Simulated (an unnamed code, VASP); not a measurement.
**HfN: VASP beside the unnamed code**

Aim: how closely do two programs agree when they are given the same cell, functional and k mesh? The cell is taken from a series of runs on this material, whose earlier steps may have relaxed, scaled, displaced or heated it; both programs get it as it stands.

Method: plane waves, with VASP 6.6.1 beside it; PBEsol, in the unnamed code.

## (1) Starting point

It takes space group I4/mmm (No. 139, tetragonal). The conventional cell has a = 3.215 Å, b = 3.215 Å, c = 4.486 Å, α = 90.00°, β = 90.00°, γ = 90.00°. Nearest to N lie 6 Hf at 2.24 to 2.27 Å. Nearest to Hf lie 6 N at 2.24 to 2.27 Å. Farther neighbours and most contacts between anions are not listed.

## (2) the unnamed code: zone-centre phonons, PBEsol

The unnamed code runs on its PAW soft_1 files.

Second derivatives magnify differences that forces hide, and they need a tight electronic threshold.

Contents of input.yaml:

```yaml
crystal:
  lattice:
    - [0.0, 2.27332264, 2.2431609807]
    - [2.27332264, 0.0, 2.2431609807]
    - [2.27332264, 2.27332264, 0.0]
  atoms:
    - { symbol: "N", position: [0.5, 0.5, 0.5] }
    - { symbol: Hf, position: [0.0, 0.0, 0.0] }
kpoints:
  mp_grid: { grid: [16, 16, 16] }
hamiltonian:
  xc: pbesol
  pseudopotentials: { kind: paw, paw: { folder: soft_1 }, xc_functional: pbe }
scf:
  occupations: { method: methfessel_paxton, width: 0.2 }
output:
  eigenvalues: true
phonons:
  method: dfpt
```

On the command line:

```console
$ dft run input.yaml --threads 4 --pin off --max-ram 10240MiB --backend cpu --events-out ev --progress --plain --runs-dir out
```

Numbers of over 12 decimals in the logs are rounded to 6 here.

Log:

```text
zone centre: on kpoints.mp_grid the ground state, and the responses unless they are solved on pairs of k-points, stand on 621 of the mesh's 4096 k-points, reduced under 8 symmetry operations, with k and −k counted as one. Each operation leaves every solved displacement unchanged or reverses it
Engine: dft, aarch64-unknown-linux-gnu
Pseudopotentials: kind: paw
Pseudopotential: N, paw, valence charge 5, recommended cutoff 420 eV (normal), soft_1/N.paw
Pseudopotential: Hf, paw, valence charge 26, recommended cutoff 420 eV (normal), soft_1/Hf.paw
Functional definition: PBEsol
  exchange = pbesol_x
  correlation = pbesol_c
Crystal: 2 atoms, lattice volume = 23.185 Å³
Basis set: ecut = 420 eV, 459 PW (Γ), exchange–correlation on 48×48×48 points (8 copies of the dense FFT grid, shifted against one another)
Bands: 20, of which v1, the nominal top of the filled ones, is band 16 counted from 1 (15 counted from 0)
Symmetry: 16 space group operations
k-points: 621 of 4096 (irreducible under 8 space group operations)
Non-local potential: N, projectors of the file, l = 0: 2, l = 1: 2, l = 2: 1
Non-local potential: Hf, projectors of the file, l = 0: 3, l = 1: 2, l = 2: 2, l = 3: 3
PAW form: soft (Blöchl's): semilocal exchange-correlation on the pseudo side does not see the compensation charge
PAW frozen core: N, regenerated for the run's functional, and the local potential with it (the file was generated under x = pbe(κ = 0.804, μ = 0.219515), c = pbe(β = 0.066725))
PAW frozen core: Hf, regenerated for the run's functional, and the local potential with it (the file was generated under x = pbe(κ = 0.804, μ = 0.219515), c = pbe(β = 0.066725))
PAW one-centre angular grid: N, 110 points (default); XC on 64 Gauss nodes
PAW one-centre angular grid: Hf, 590 points (default); XC on 64 Gauss nodes
Initial density: superposition of atomic densities (chi_scale 0.1, normalization cell, long waves kept (reshape's long-wave potential 0.00 eV rms))
Initial wavefunctions: pseudopotential atomic-orbital guess
Functional: x = pbesol(κ = 0.804, μ = 0.123457), c = pbesol(β = 0.046)
SCF iter   1: F=—  HF=-15981.037912 eV  |F-HF|=—  |Δ(HF+E_count)|=         —  Δρ=4.61e-2  dr2=2.41e-1  ethr=3.10e-3  ⟨swp⟩=4.7  Hψ=52526  notcnv=0
preconditioner: auto → Kerker (q_TF=auto, 2.864 Å⁻¹)  [metal: Δε(μ)=0.026 eV  Ē_g=19.019 eV  σ=0.200 eV  W_gap=0.11  n_scr=14 (ndim 8)  ℏωp=41.5 eV  f_vac=0.000  D(μ)=0.57/eV (n_scr^D=0)]
SCF iter   2: F=—  HF=-15981.022201 eV  |F-HF|=—  |Δ(HF+E_count)|=   1.57e-2  S|Δr|=    0.00e0  Δρ=2.84e-2  dr2=7.88e-2  ethr=7.77e-4  ⟨swp⟩=1.2  Hψ=17547  notcnv=0
SCF iter   3: F=—  HF=-15981.014612 eV  |F-HF|=—  |Δ(HF+E_count)|=   7.59e-3  S|Δr|=    0.00e0  Δρ=5.31e-3  dr2=6.86e-3  ethr=2.54e-4  ⟨swp⟩=1.0  Hψ=12284  notcnv=0
SCF iter   4: F=—  HF=-15981.013393 eV  |F-HF|=—  |Δ(HF+E_count)|=   1.22e-3  S|Δr|=    0.00e0  Δρ=1.48e-3  dr2=2.82e-4  ethr=2.21e-5  ⟨swp⟩=2.0  Hψ=13945  notcnv=0
SCF iter   5: F=—  HF=-15981.013475 eV  |F-HF|=—  |Δ(HF+E_count)|=   8.12e-5  S|Δr|=    0.00e0  Δρ=4.67e-4  dr2=2.88e-5  ethr=9.09e-7  ⟨swp⟩=2.3  Hψ=21184  notcnv=0
SCF iter   6: F=—  HF=-15981.013465 eV  |F-HF|=—  |Δ(HF+E_count)|=   9.34e-6  S|Δr|=    0.00e0  Δρ=1.49e-4  dr2=4.27e-6  ethr=9.29e-8  ⟨swp⟩=2.7  Hψ=23179  notcnv=0
SCF iter   7: F=—  HF=-15981.013461 eV  |F-HF|=—  |Δ(HF+E_count)|=   4.51e-6  S|Δr|=    0.00e0  Δρ=7.59e-5  dr2=1.17e-6  ethr=1.38e-8  ⟨swp⟩=2.6  Hψ=19357  notcnv=0
SCF iter   8: F=—  HF=-15981.013460 eV  |F-HF|=—  |Δ(HF+E_count)|=   5.67e-7  S|Δr|=    0.00e0  Δρ=2.55e-5  dr2=1.46e-7  ethr=3.76e-9  ⟨swp⟩=2.1  Hψ=18900  notcnv=0
SCF iter   9: F=—  HF=-15981.013460 eV  |F-HF|=—  |Δ(HF+E_count)|=   1.16e-8  S|Δr|=    0.00e0  Δρ=3.91e-6  dr2=3.59e-9  ethr=4.71e-10  ⟨swp⟩=2.2  Hψ=21047  notcnv=0
SCF iter  10: F=—  HF=-15981.013460 eV  |F-HF|=—  |Δ(HF+E_count)|=  1.78e-10  S|Δr|=    0.00e0  Δρ=4.83e-7  dr2=5.16e-11  ethr=1.16e-11  ⟨swp⟩=2.5  Hψ=23529  notcnv=0
SCF iter  11: F=-15981.013460 eV  HF=-15981.013460 eV  |F-HF|=0.00e0  |Δ(HF+E_count)|=  1.09e-11  S|Δr|=    0.00e0  Δρ=5.73e-8  dr2=5.18e-13  ethr=1.00e-12  ⟨swp⟩=8.5  Hψ=74159  notcnv=0
SCF 1 converged in 11 iterations: F = -15981.013460 eV  dr2 = 5.18e-13
  greatest PAW one-centre occupation: 0.998 electrons in one spin orbital (limit 2), on the Hf atom at site 1 (counted from 0), in its partial waves of l = 0
DFPT response loops at Γ: preconditioner auto → Kerker (q_TF=auto, 2.864 Å⁻¹) (partly filled bands, converged f_vac=0.000); β = 1.00, the filter's whole step (`scf.mixing.beta` (0.50) is not read by the response loops under this deck's `scf.mixing.preconditioner`; to damp them name `kerker` or `kerker_dos`, under which they read `scf.mixing.beta`, and type it under 1.00, their step now; both keys bind the ground state too); Broyden in place of MSR1
SCF converged after 11 iterations
Stability not checked: this state was not tested for a lower state beside it, because cold or Methfessel-Paxton smearing, or corrected tetrahedra, fill the levels in a way that the test cannot read (fill_not_monotonic; see scf.lower_state_search)
Free energy (F): -15981.013460 eV
Harris-Foulkes:  -15981.013460 eV  (|F-HF|=0.00e0)
Internal energy: -15981.013467 eV  (E = F + TS)
E sigma→0 (E₀):  -15981.013462 eV
Entropy (-TS):   0.000007 eV (0.004 meV/atom)
Fermi energy:    21.882447 eV
Step filling:    the computed levels leave a gap of 0.0000 eV = 0.0 smearing widths at the electron count; against every level under it full and every level over it empty, smearing changes F+E_penalty+E_count by -0.018 meV and its σ→0 estimate by -0.019 meV
--- Per-component energies (eV) ---
  E_band       = 121.183585
  E_kinetic    = 538.292438
  E_local      = -5966.353714  (includes V_loc(G=0)·N_el)
  E_nonlocal   = 102.776200
  E_hartree    = 2930.936805
  E_xc         = -324.620107
  E_vxc        = -331.272881  (∫ρ·V_xc dr)
  E_paw        = -7700.597235  (= ΣΔE_a)
  E_vpaw       = -84.132939  (= ΣTr[D̂ρ^β])
  E_aug_tail   = 0.000937  (compensation charges beyond the density's cutoff)
  E_ewald      = -5562.727945
  E_core_change = 1.279155  (= ΣΔE_core)
  E_smearing   = 0.000007  (= −TS)
  E_closure    = 0.000000  (closes the sum)
  Σ components = -15981.013460   (vs F -15981.013460, Δ=0.00e0)
--- Band table (eV; the first three rows and the last of 621) ---
  k-point 0: bands = [... 12 lower, 18.9618, 18.9618, 19.0302, 21.4384, 21.4384, 21.5869, 23.4510, 23.6865]
  k-point 1: bands = [... 12 lower, 18.5603, 18.7142, 18.7669, 21.5734, 21.5815, 21.7094, 23.7544, 23.9927]
  k-point 2: bands = [... 12 lower, 17.6388, 18.1475, 18.1955, 21.8101, 21.9503, 22.0286, 24.5209, 24.7848]
  k-point 620: bands = [... 12 lower, 16.5541, 18.0167, 18.2252, 18.2252, 25.9195, 27.3600, 27.3600, 27.3751]
--- Phonons (Γ-DFPT): 4 representative perturbations + reference, on 621 of 4096 k-points (Σ response iterations 12) ---
  k mesh reduced under 8 symmetry operations, with k and −k counted as one. Each operation leaves every solved displacement unchanged or reverses it
  ASR residual: 2.385e-5 → 0.000e0 eV/Å²; symmetrization residual: 2.073e-6 eV/Å²
  ASR residual per site (eV/Å²): 7.70e-6 2.39e-5
  Γ frequencies (cm⁻¹): 0.00 0.00 0.00 473.32 473.32 511.58
  non-analytic LO–TO correction: not included (Born effective charges unavailable; polar crystals: no LO–TO splitting at Γ)
```

It took 37 s on 4 threads of Arm Neoverse V1, shared host; peak memory 1.1 GiB.

In the SCF lines HF is the Harris–Foulkes energy and dr2 the Hartree energy of the density residual, in eV; the loop may stop once dr2 is under the threshold and the program's other checks hold. Hψ counts applications of the Hamiltonian.

(Part 1 of 2 ends here.)

[Lines on the potential files, build, host, timing and source positions are cut from VASP's logs without a mark.]

[Logs are printed without paths, hosts, clocks, repeated set-up lines and the standing remarks that a program may print on its own settings, such as how far it seeks lower states.]

[Hosts, paths, dates, database ids (printed as entryN), source tags and the programs' standing remarks are cut or masked in the printed files.]

[VASP runs that did not converge can be left out without a line of their own.]
